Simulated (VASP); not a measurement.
# Which magnetic order does FeBiO3 take?, part 2 of 4

Is FeBiO3 a ferromagnet or an antiferromagnet at this level? The start is a cell from a database of measured crystal structures.

VASP 6.6.1, plane waves and PAW; the level of theory is named at each step.

Still holding for the runs below: The magnetic state follows from one typed start and may not be the lowest.

So far: Set-up; Magnetic order, 10 atoms, start order ferro.

**2. Magnetic order, 10 atoms, start order ferro (continued)**

Level of this step: PBE, DFT+U (Fe d 4.5 eV), spin-polarised, from parallel moments; plane waves and PAW (Fe, Bi_d, O) (VASP).

Spin density in the ac plane of the conventional cell at fractional y = 0.000, with atoms of Fe and Bi and O within 0.2 Å of it.

Values in e/Å³, 24 rows by 15 columns, each cell a mean:
```
0.0 0.0 0.0 0.0 0.0 0.0 0.0 0.0 0.0 0.0 0.0 0.0 0.0 0.0 0.0
0.0 0.0 0.0 0.0 0.0 0.0 0.0 0.0 0.0 0.0 0.0 0.0 0.0 0.0 0.0
0.0 0.0 0.0 0.0 0.0 0.0 0.0 0.0 0.0 0.0 0.1 0.1 0.0 0.0 0.0
0.3 0.1 0.0 0.0 0.0 0.0 0.0 0.0 0.0 0.0 0.0 0.1 0.0 0.1 0.2
3.4 1.5 0.2 0.0 0.0 0.0 0.0 0.0 0.0 0.0 0.0 0.0 0.1 0.7 2.7
4.9 2.1 0.3 0.0 0.0 0.0 0.0 0.0 0.0 0.0 0.0 0.0 0.1 1.1 3.9
0.8 0.3 0.0 0.0 0.1 0.0 0.0 0.0 0.0 0.0 0.0 0.0 0.0 0.2 0.6
0.0 0.0 0.0 0.0 0.0 0.0 0.0 0.0 0.0 0.0 0.0 0.0 0.0 0.0 0.0
0.0 0.0 0.0 0.0 0.0 0.0 0.0 0.0 0.0 0.0 0.0 0.0 0.0 0.0 0.0
0.0 0.0 0.0 0.0 0.0 0.0 0.0 0.0 0.0 0.0 0.0 0.0 0.0 0.0 0.0
0.0 0.0 0.0 0.0 0.0 0.0 0.0 0.1 0.3 0.2 0.0 0.0 0.0 0.0 0.0
0.0 0.0 0.0 0.0 0.0 0.0 0.0 0.1 0.2 0.1 0.0 0.0 0.0 0.0 0.0
0.0 0.0 0.0 0.0 0.0 0.0 0.0 0.0 0.0 0.0 0.0 0.0 0.0 0.0 0.0
0.0 0.0 0.0 0.0 0.0 0.0 0.0 0.0 0.0 0.0 0.0 0.0 0.0 0.0 0.0
0.0 0.0 0.0 0.1 0.1 0.0 0.0 0.0 0.0 0.0 0.0 0.0 0.0 0.0 0.0
0.3 0.1 0.0 0.0 0.1 0.0 0.0 0.0 0.0 0.0 0.0 0.0 0.0 0.1 0.2
3.4 1.5 0.2 0.0 0.0 0.0 0.0 0.0 0.0 0.0 0.0 0.0 0.1 0.7 2.7
4.9 2.2 0.3 0.0 0.0 0.0 0.0 0.0 0.0 0.0 0.0 0.0 0.1 1.0 3.8
0.8 0.3 0.1 0.0 0.0 0.0 0.0 0.0 0.0 0.0 0.1 0.1 0.0 0.1 0.6
0.0 0.0 0.0 0.0 0.0 0.0 0.0 0.0 0.0 0.0 0.0 0.0 0.0 0.0 0.0
0.0 0.0 0.0 0.0 0.0 0.0 0.0 0.0 0.0 0.0 0.0 0.0 0.0 0.0 0.0
0.0 0.0 0.0 0.0 0.0 0.0 0.0 0.0 0.0 0.0 0.0 0.0 0.0 0.0 0.0
0.0 0.0 0.0 0.0 0.0 0.1 0.3 0.2 0.0 0.0 0.0 0.0 0.0 0.0 0.0
0.0 0.0 0.0 0.0 0.0 0.1 0.1 0.1 0.0 0.0 0.0 0.0 0.0 0.0 0.0
```
Columns run along a (5.6 Å), rows up along c (13.9 Å), edges of the conventional cell, whose origin can differ from the input's. Atoms in or near the plane, at fractional coordinates: Fe at (0.00, 0.78), Fe at (0.00, 0.28), Bi at (0.00, 0.00), Bi at (0.00, 0.50), O at (0.43, 0.05), O at (0.56, 0.55).

Valence density in the ac plane of the conventional cell at fractional y = 0.000, with atoms of Fe and Bi and O within 0.2 Å of it. It is the smooth field of the valence electrons, not physical close to the nuclei.

Ten steps, logarithmic in the rise over the least value, from '0' (0.05 × 1e0 e/Å³) to '9' (8.15 × 1e0 e/Å³), each cell a mean:
```
985212332112479
543110001244445
222210012577532
322210012466533
863111000122358
974343200001268
544576410012235
012455311011110
000122111100000
210001246531012
753101489863346
985201368753479
985211123322479
543443200001235
224676310012222
334565310011223
863222100011258
974110001344368
542210013566435
011110012455321
000001111222100
211124653100012
753247986300246
985346875201479
```
Columns run along a (5.6 Å), rows up along c (13.9 Å), edges of the conventional cell, whose origin can differ from the input's. Atoms in or near the plane, at fractional coordinates: Fe at (0.00, 0.78), Fe at (0.00, 0.28), Bi at (0.00, 0.00), Bi at (0.00, 0.50), O at (0.43, 0.05), O at (0.56, 0.55).

The largest moment at the end is 4.35 μB, and the moments of the cell sum to 10.00 μB.

**3. Magnetic order, 20 atoms, start order antiferro q=(0,1/2,1/2)**

This step: PBE, DFT+U (Fe d 4.5 eV), spin-polarised, from moments of both signs; plane waves and PAW (Fe, Bi_d, O) (VASP 6.6.1).

System of this step: FeBiO3. It takes space group R3c (No. 161, trigonal). The conventional cell has a = 5.588 Å, b = 5.588 Å, c = 13.867 Å, α = 90.00°, β = 90.00°, γ = 120.00°. Nearest to Fe lie 6 O at 1.94 to 2.12 Å. Nearest to Bi lie 6 O at 2.31 to 2.52 Å. O has 2 Fe at 1.94 to 2.12 Å and 2 Bi at 2.31 to 2.52 Å nearest. O has 2 Fe at 1.94 to 2.12 Å and 2 Bi at 2.31 to 2.52 Å nearest. Farther neighbours and most contacts between anions are not listed.

File INCAR:

```
SYSTEM = FeBiO3
PREC = Normal
ENCUT = 480
EDIFF = 1E-06
NELM = 150
ISMEAR = -1
SIGMA = 0.05
LREAL = Auto
ALGO = Normal
GGA = PE
NBANDS = 102
ISPIN = 2
MAGMOM = 4 -4 4 -4 0 0 0 0 0 0 0 0 0 0 0 0 0 0 0 0
LDAU = .TRUE.
LDAUTYPE = 2
LDAUL = 2 -1 -1
LDAUU = 4.5 0 0
LDAUJ = 0 0 0
LDAUPRINT = 1
LASPH = .TRUE.
LMAXMIX = 4
LORBIT = 11
LWAVE = .FALSE.
LCHARG = .TRUE.
KPAR = 4
AMIX = 0.2
BMIX = 1E-04
AMIX_MAG = 0.8
BMIX_MAG = 1E-04
```

File POSCAR:

```
FeBiO3
1.0
    2.7938000000      1.6130011821      4.6223333333
   -5.5876000000      3.2260023642      9.2446666666
   -2.7938000000     -1.6130011820      9.2446666666
Fe Bi O
4 4 12
Direct
    0.2212000000      0.0000000000      0.2212000000
    0.2212000000      0.5000000000      0.2212000000
    0.7212000000      0.0000000000      0.7212000000
    0.7212000000      0.5000000000      0.7212000000
    0.0000000000      0.0000000000      0.0000000000
    0.0000000000      0.5000000000      0.0000000000
    0.5000000000      0.0000000000      0.5000000000
    0.5000000000      0.5000000000      0.5000000000
    0.3973000000      0.7905000000      0.9423000000
    0.3973000000      0.2905000000      0.9423000000
    0.9423000000      0.9370000000      0.5233000000
    0.9423000000      0.4370000000      0.5233000000
    0.5233000000      0.2725000000      0.3973000000
    0.5233000000      0.7725000000      0.3973000000
    0.4423000000      0.5630000000      0.8973000000
    0.4423000000      0.0630000000      0.8973000000
    0.0233000000      0.2275000000      0.4423000000
    0.0233000000      0.7275000000      0.4423000000
    0.8973000000      0.2095000000      0.0233000000
    0.8973000000      0.7095000000      0.0233000000
```

File KPOINTS:

```
Automatic mesh
0
Gamma
8 4 8
0 0 0
```

The projector-augmented-wave data sets are Fe, Bi_d and O (PBE family, release 64).

Run with:

```sh
> mpirun -np 4 vasp_std
```

The program printed:

```text
[banner, memory and clock lines left out]
running    4 mpi-ranks, on    1 nodes
 distrk:  each k-point on    1 cores,    4 groups
 distr:  one band on    1 cores,    1 groups

 POSCAR found type information on POSCAR FeBiO
 POSCAR found :  3 types and      20 ions
 LDA part: xc-table for (Slater+PW92), standard interpolation
|                                                                             |
|           W    W    AA    RRRRR   N    N  II  N    N   GGGG   !!!           |
|           W    W   A  A   R    R  NN   N  II  NN   N  G    G  !!!           |
|           W    W  A    A  R    R  N N  N  II  N N  N  G       !!!           |
|           W WW W  AAAAAA  RRRRR   N  N N  II  N  N N  G  GGG   !            |
|           WW  WW  A    A  R   R   N   NN  II  N   NN  G    G                |
|           W    W  A    A  R    R  N    N  II  N    N   GGGG   !!!           |
|                                                                             |
|     Your reciprocal lattice and k-lattice belong to different lattice       |
|     classes:                                                                |
|                                                                             |
|        The reciprocal lattice is simple monoclinic,                         |
|        whereas your k-lattice is rhombohedral (trigonal).                   |
|                                                                             |
|     Results are often still useful ...                                      |
|                                                                             |

 POSCAR, INCAR and KPOINTS ok, starting setup
 FFT: planning ... GRIDC
 FFT: planning ... GRID_SOFT
 FFT: planning ... GRID
 WAVECAR not read
 entering main loop
       N       E                     dE             d eps       ncg     rms          rms(c)
DAV:   1     0.241413811364E+04    0.24141E+04   -0.71529E+04 35100   0.190E+03
DAV:   2     0.407065001085E+03   -0.20071E+04   -0.18994E+04 35408   0.569E+02
DAV:   3    -0.950377221320E+02   -0.50210E+03   -0.44692E+03 39356   0.272E+02
DAV:   4    -0.156950792608E+03   -0.61913E+02   -0.60767E+02 42240   0.973E+01
DAV:   5    -0.159565296628E+03   -0.26145E+01   -0.25963E+01 50068   0.219E+01    0.571E+01
DAV:   6    -0.127133657477E+03    0.32432E+02   -0.63509E+01 63070   0.756E+01    0.537E+01
DAV:   7    -0.124639659100E+03    0.24940E+01   -0.40393E+01 58224   0.443E+01    0.506E+01
DAV:   8    -0.129282385766E+03   -0.46427E+01   -0.21907E+01 52666   0.515E+01    0.320E+01
DAV:   9    -0.131142038078E+03   -0.18597E+01   -0.65776E+01 57178   0.127E+02    0.579E+01
DAV:  10    -0.124663002115E+03    0.64790E+01   -0.37757E+01 49656   0.707E+01    0.948E+00
DAV:  11    -0.125442562099E+03   -0.77956E+00   -0.74887E+00 46928   0.967E+00    0.686E+00
DAV:  12    -0.125324508088E+03    0.11805E+00   -0.28375E-01 43914   0.443E+00    0.582E+00
DAV:  13    -0.125146754420E+03    0.17775E+00   -0.11471E-01 54696   0.458E+00    0.505E+00
DAV:  14    -0.125000400996E+03    0.14635E+00   -0.20739E-01 52010   0.598E+00    0.326E+00
DAV:  15    -0.124972665609E+03    0.27735E-01   -0.13257E-01 56632   0.327E+00    0.187E+00
DAV:  16    -0.124973350446E+03   -0.68484E-03   -0.31421E-02 50302   0.872E-01    0.137E+00
DAV:  17    -0.124972634422E+03    0.71602E-03   -0.87315E-03 52016   0.715E-01    0.382E-01
DAV:  18    -0.124972824750E+03   -0.19033E-03   -0.14480E-03 44212   0.211E-01    0.936E-02
DAV:  19    -0.124973019510E+03   -0.19476E-03   -0.65291E-04 55936   0.287E-01    0.235E-01
DAV:  20    -0.124972969126E+03    0.50384E-04   -0.80244E-04 37152   0.400E-01    0.495E-02
DAV:  21    -0.124972964211E+03    0.49142E-05   -0.10736E-04 44616   0.141E-01    0.171E-02
DAV:  22    -0.124972973834E+03   -0.96224E-05   -0.49585E-05 47272   0.375E-02    0.246E-02
DAV:  23    -0.124972972276E+03    0.15581E-05   -0.88662E-06 33824   0.258E-02    0.181E-02
DAV:  24    -0.124972971190E+03    0.10853E-05   -0.75332E-07 20672   0.834E-03    0.102E-02
DAV:  25    -0.124972969617E+03    0.15735E-05   -0.76996E-06 39688   0.145E-02    0.199E-02
DAV:  26    -0.124972969456E+03    0.16058E-06   -0.74063E-07 21184   0.437E-03
   1 F= -.12497297E+03 E0= -.12497297E+03  d E =-.180347E-09  mag=    -0.0000
```

Run time: 24 min. Hardware: 4 MPI ranks of Intel Xeon 6975P-C (Granite Rapids), shared host; peak memory 8.1 GiB.

OUTCAR, selected parts (step 3):

```text
  LATTYP: Found a simple monoclinic cell.
 ALAT       =     5.6367594146
 B/A-ratio  =     0.9912787808
 C/A-ratio  =     1.4080602335
 COS(beta)  =    -0.0123335482

 Subroutine GETGRP returns: Found  2 space group operations
 (whereof  1 operations were pure point group operations)

The static configuration has the point symmetry C_1 .
 The point group associated with its full space group is C_1h.

 Found     86 irreducible k-points:

   k-points           NKPTS =     86   k-points in BZ     NKDIM =     86   number of bands    NBANDS=    102

   dimension x,y,z NGX =    30 NGY =   60 NGZ =   54
   dimension x,y,z NGXF=    60 NGYF=  120 NGZF=  108

   ENCUT  =  480.0 eV  35.28 Ry    5.94 a.u.  10.07 20.14 17.49*2*pi/ulx,y,z

   NELECT =     164.0000    total number of electrons

atom =   1  type =  1  l = 2

 onsite density matrix

spin component  1

  1.0089 -0.0198 -0.0004 -0.0282 -0.0002
 -0.0198  1.0232 -0.0001  0.0027 -0.0252
 -0.0004 -0.0001  0.9815 -0.0002  0.0001
 -0.0282  0.0027 -0.0002  1.0227  0.0167
 -0.0002 -0.0252  0.0001  0.0167  1.0058

spin component  2

  0.1570 -0.0464  0.0030 -0.0725  0.0030
 -0.0464  0.2058 -0.0006 -0.0107 -0.0838
  0.0030 -0.0006  0.0888 -0.0004 -0.0005
 -0.0725 -0.0107 -0.0004  0.2108  0.0568
  0.0030 -0.0838 -0.0005  0.0568  0.1723

 occupancies and eigenvectors

  o =  0.0869  v =  0.0000  0.0000  0.0000  0.0000  0.0000 -0.5019 -0.1103  0.7534 -0.3761  0.1642      0.0000  0.0000  0.0000  0.0000  0.0000  0.0000  0.0000  0.0000  0.0000  0.0000
  o =  0.0911  v =  0.0000  0.0000  0.0000  0.0000  0.0000 -0.0563  0.4865 -0.3000 -0.3442  0.7428      0.0000  0.0000  0.0000  0.0000  0.0000  0.0000  0.0000  0.0000  0.0000  0.0000
  o =  0.0911  v =  0.0000  0.0000  0.0000  0.0000  0.0000 -0.6034 -0.4009 -0.5850 -0.3230 -0.1691      0.0000  0.0000  0.0000  0.0000  0.0000  0.0000  0.0000  0.0000  0.0000  0.0000
  o =  0.2665  v =  0.0000  0.0000  0.0000  0.0000  0.0000 -0.6142  0.4970 -0.0131  0.6052 -0.0969      0.0000  0.0000  0.0000  0.0000  0.0000  0.0000  0.0000  0.0000  0.0000  0.0000
  o =  0.2991  v =  0.0000  0.0000  0.0000  0.0000  0.0000  0.0603  0.5861  0.0017 -0.5192 -0.6191      0.0000  0.0000  0.0000  0.0000  0.0000  0.0000  0.0000  0.0000  0.0000  0.0000
  o =  0.9812  v = -0.4726 -0.2206 -0.7986 -0.2992 -0.0253  0.0000  0.0000  0.0000  0.0000  0.0000      0.0000  0.0000  0.0000  0.0000  0.0000  0.0000  0.0000  0.0000  0.0000  0.0000
  o =  0.9819  v =  0.2824  0.5707 -0.2979 -0.1310  0.6990  0.0000  0.0000  0.0000  0.0000  0.0000      0.0000  0.0000  0.0000  0.0000  0.0000  0.0000  0.0000  0.0000  0.0000  0.0000
  o =  0.9822  v = -0.5594 -0.0118  0.5230 -0.5338  0.3585  0.0000  0.0000  0.0000  0.0000  0.0000      0.0000  0.0000  0.0000  0.0000  0.0000  0.0000  0.0000  0.0000  0.0000  0.0000
  o =  1.0441  v =  0.0860  0.5905 -0.0010 -0.5166 -0.6141  0.0000  0.0000  0.0000  0.0000  0.0000      0.0000  0.0000  0.0000  0.0000  0.0000  0.0000  0.0000  0.0000  0.0000  0.0000
  o =  1.0527  v = -0.6136  0.5261  0.0011  0.5844 -0.0717  0.0000  0.0000  0.0000  0.0000  0.0000      0.0000  0.0000  0.0000  0.0000  0.0000  0.0000  0.0000  0.0000  0.0000  0.0000

atom =   2  type =  1  l = 2

 onsite density matrix

spin component  1

spin component  2

 occupancies and eigenvectors

  o =  0.0869  v = -0.5019 -0.1103  0.7534 -0.3761  0.1642  0.0000  0.0000  0.0000  0.0000  0.0000      0.0000  0.0000  0.0000  0.0000  0.0000  0.0000  0.0000  0.0000  0.0000  0.0000
  o =  0.0911  v = -0.0563  0.4865 -0.3000 -0.3442  0.7428  0.0000  0.0000  0.0000  0.0000  0.0000      0.0000  0.0000  0.0000  0.0000  0.0000  0.0000  0.0000  0.0000  0.0000  0.0000
  o =  0.0911  v = -0.6034 -0.4009 -0.5850 -0.3230 -0.1691  0.0000  0.0000  0.0000  0.0000  0.0000      0.0000  0.0000  0.0000  0.0000  0.0000  0.0000  0.0000  0.0000  0.0000  0.0000
  o =  0.2665  v = -0.6142  0.4970 -0.0131  0.6052 -0.0969  0.0000  0.0000  0.0000  0.0000  0.0000      0.0000  0.0000  0.0000  0.0000  0.0000  0.0000  0.0000  0.0000  0.0000  0.0000
  o =  0.2991  v =  0.0603  0.5861  0.0017 -0.5192 -0.6191  0.0000  0.0000  0.0000  0.0000  0.0000      0.0000  0.0000  0.0000  0.0000  0.0000  0.0000  0.0000  0.0000  0.0000  0.0000
  o =  0.9812  v =  0.0000  0.0000  0.0000  0.0000  0.0000 -0.4726 -0.2206 -0.7986 -0.2992 -0.0253      0.0000  0.0000  0.0000  0.0000  0.0000  0.0000  0.0000  0.0000  0.0000  0.0000
  o =  0.9819  v =  0.0000  0.0000  0.0000  0.0000  0.0000  0.2824  0.5707 -0.2979 -0.1310  0.6990      0.0000  0.0000  0.0000  0.0000  0.0000  0.0000  0.0000  0.0000  0.0000  0.0000
  o =  0.9822  v =  0.0000  0.0000  0.0000  0.0000  0.0000 -0.5594 -0.0118  0.5230 -0.5338  0.3585      0.0000  0.0000  0.0000  0.0000  0.0000  0.0000  0.0000  0.0000  0.0000  0.0000
  o =  1.0441  v =  0.0000  0.0000  0.0000  0.0000  0.0000  0.0860  0.5905 -0.0010 -0.5166 -0.6141      0.0000  0.0000  0.0000  0.0000  0.0000  0.0000  0.0000  0.0000  0.0000  0.0000
  o =  1.0527  v =  0.0000  0.0000  0.0000  0.0000  0.0000 -0.6136  0.5261  0.0011  0.5844 -0.0717      0.0000  0.0000  0.0000  0.0000  0.0000  0.0000  0.0000  0.0000  0.0000  0.0000

atom =   3  type =  1  l = 2

 onsite density matrix

spin component  1

  1.0064  0.0162 -0.0002 -0.0273  0.0013
  0.0162  1.0205 -0.0001  0.0012 -0.0261
 -0.0002 -0.0001  0.9815 -0.0002 -0.0004
 -0.0273  0.0012 -0.0002  1.0254 -0.0203
[...]
85       7.9922      0.00000
     86       8.0357      0.00000
     87       8.2056      0.00000
    ...

 k-point     2 :       0.1250   -0.0000    0.0000
  band No.  band energies     occupation
    ...
     78       4.8545      1.00000
     79       4.9033      1.00000
     80       4.9436      1.00000
     81       5.1881      1.00000
     82       5.5635      1.00000
     83       7.8769      0.00000
     84       7.9619      0.00000
     85       8.0358      0.00000
     86       8.1043      0.00000
     87       8.2152      0.00000
    ...

 k-point     3 :       0.2500   -0.0000    0.0000
  band No.  band energies     occupation
    ...
     78       4.9117      1.00000
     79       5.0157      1.00000
     80       5.1216      1.00000
     81       5.3417      1.00000
     82       5.5914      1.00000
     83       7.8590      0.00000
     84       7.9485      0.00000
     85       8.0359      0.00000
     86       8.1476      0.00000
     87       8.2628      0.00000
    ...

 k-point     4 :       0.3750    0.0000    0.0000
  band No.  band energies     occupation
    ...
     78       4.9888      1.00000
     79       5.1436      1.00000
     80       5.2304      1.00000
     81       5.3608      1.00000
     82       5.4210      1.00000
     83       7.8615      0.00000
     84       7.9080      0.00000
     85       8.0557      0.00000
     86       8.1408      0.00000
     87       8.2348      0.00000
    ...

  Total        4.2522498      3.9384607      6.5288454      0.2717494     -0.2960006     -0.5126862
  in kB       27.2556693     25.2443733     41.8479766      1.7418334     -1.8972768     -3.2861678
  external PRESSURE =      31.4493397 kB  Pullay stress =       0.0000000 kB

  energy-cutoff  :      480.00
  volume of cell :      249.96
      direct lattice vectors                 reciprocal lattice vectors
     2.793800000  1.613001182  4.622333333     0.178967714  0.103327058  0.072113651
    -5.587600000  3.226002364  9.244666667    -0.089483857  0.154990587 -0.000000000
    -2.793800000 -1.613001182  9.244666667     0.000000000 -0.206654116  0.072113651

 POSITION                                       TOTAL-FORCE (eV/Angst)
 -----------------------------------------------------------------------------------
      0.00000      0.00000      3.06738        -0.008647     -0.024152     -0.127199
     -2.79380      1.61300      7.68971        -0.008647     -0.024152     -0.127199
      0.00000      0.00000     10.00088        -0.025240      0.004587     -0.127199
     -2.79380      1.61300     14.62321        -0.025240      0.004587     -0.127199
      0.00000      0.00000      0.00000         0.011661      0.024972     -0.107560
     -2.79380      1.61300      4.62233         0.011661      0.024972     -0.107560
      0.00000      0.00000      6.93350         0.027457     -0.002387     -0.107560
     -2.79380      1.61300     11.55583         0.027457     -0.002387     -0.107560
     -5.93962      1.67107     17.85561        -0.113440      0.367886      0.089521
     -3.14582      0.05807     13.23328        -0.113440      0.367886      0.089521
     -4.06498      3.69861     17.85561        -0.232696     -0.352573      0.057635
     -1.27118      2.08561     13.23328        -0.232696     -0.352573      0.057635
     -1.17060      1.08232      8.61094         0.376846     -0.074545      0.087603
     -3.96440      2.69532     13.23328         0.376846     -0.074545      0.087603
     -4.41700      1.08232     15.54444        -0.421685     -0.025235      0.057635
     -1.62320     -0.53068     10.92211        -0.421685     -0.025235      0.057635
     -2.44178      0.05807      6.29978         0.123866      0.363631      0.087603
     -5.23558      1.67107     10.92211         0.123866      0.363631      0.087603
      1.27118      2.08561      6.29978         0.261879     -0.282184      0.089521
     -1.52262      3.69861     10.92211         0.261879     -0.282184      0.089521
 -----------------------------------------------------------------------------------
    total drift:                                0.005933      0.003253     -0.024581

  FREE ENERGIE OF THE ION-ELECTRON SYSTEM (eV)
  ---------------------------------------------------
  free  energy   TOTEN  =      -124.9729694563 eV

  energy  without entropy=     -124.9729694561  energy(sigma->0) =     -124.97296946

 total charge
# of ion       s       p       d       tot
------------------------------------------
    1        0.384   0.557   5.849   6.790
    2        0.384   0.557   5.849   6.790
    3        0.384   0.557   5.849   6.790
    4        0.384   0.557   5.849   6.790
    5        1.651   0.843  10.017  12.511
    6        1.651   0.843  10.017  12.511
    7        1.651   0.843  10.017  12.511
    8        1.651   0.843  10.017  12.511
    9        1.577   3.431   0.000   5.007
   10        1.577   3.431   0.000   5.007
   11        1.574   3.438   0.000   5.011
   12        1.574   3.438   0.000   5.011
   13        1.576   3.431   0.000   5.007
   14        1.576   3.431   0.000   5.007
   15        1.574   3.438   0.000   5.011
   16        1.574   3.438   0.000   5.011
   17        1.576   3.431   0.000   5.007
   18        1.576   3.431   0.000   5.007
   19        1.577   3.431   0.000   5.007
   20        1.577   3.431   0.000   5.007
--------------------------------------------------
tot         27.045  46.797  63.464 137.306

 magnetization (x)
# of ion       s       p       d       tot
------------------------------------------
    1        0.015   0.024   4.201   4.240
    2       -0.015  -0.024  -4.201  -4.240
    3        0.015   0.024   4.201   4.240
    4       -0.015  -0.024  -4.201  -4.240
    5       -0.000  -0.003  -0.000  -0.003
    6        0.000   0.003   0.000   0.003
    7       -0.000  -0.003  -0.000  -0.003
    8        0.000   0.003   0.000   0.003
    9       -0.001  -0.044   0.000  -0.045
   10        0.001   0.044   0.000   0.045
   11        0.009   0.136   0.000   0.145
   12       -0.009  -0.136   0.000  -0.145
   13       -0.001  -0.044   0.000  -0.045
   14        0.001   0.044   0.000   0.045
   15       -0.009  -0.136   0.000  -0.145
   16        0.009   0.136   0.000   0.145
   17        0.001   0.044   0.000   0.045
   18       -0.001  -0.044   0.000  -0.045
   19       -0.001  -0.044   0.000  -0.045
   20        0.001   0.044   0.000   0.045
--------------------------------------------------
tot          0.000   0.000   0.000   0.000

[... 6 further parts left out ...]
[key lines of the parts left out:]
E-fermi :   6.6993
```

Numbers from this step:

| Property | Result |
| --- | --- |
| electronic cycles | 26 |
| electrons | 164 |
| free energy (TOTEN) | -124.9730 eV |
| Fermi energy | 6.699 eV |
| gap on the k-mesh | 2.234 eV |
| least direct gap on the k-mesh | 2.268 eV |

[end of part 2 of 4]

[Lines on the potential files, build, host, timing and source positions are cut from VASP's logs without a mark.]

[Logs are printed without paths, hosts, clocks, repeated set-up lines and the standing remarks that a program may print on its own settings, such as how far it seeks lower states.]

[Hosts, paths, dates, database ids (printed as entryN), source tags and the programs' standing remarks are cut or masked in the printed files.]

[Runs that stopped without an error message from VASP are left out.]

[In band tables of VASP the shares of atoms and orbitals are scaled to a sum of 1 inside the atoms' spheres.]
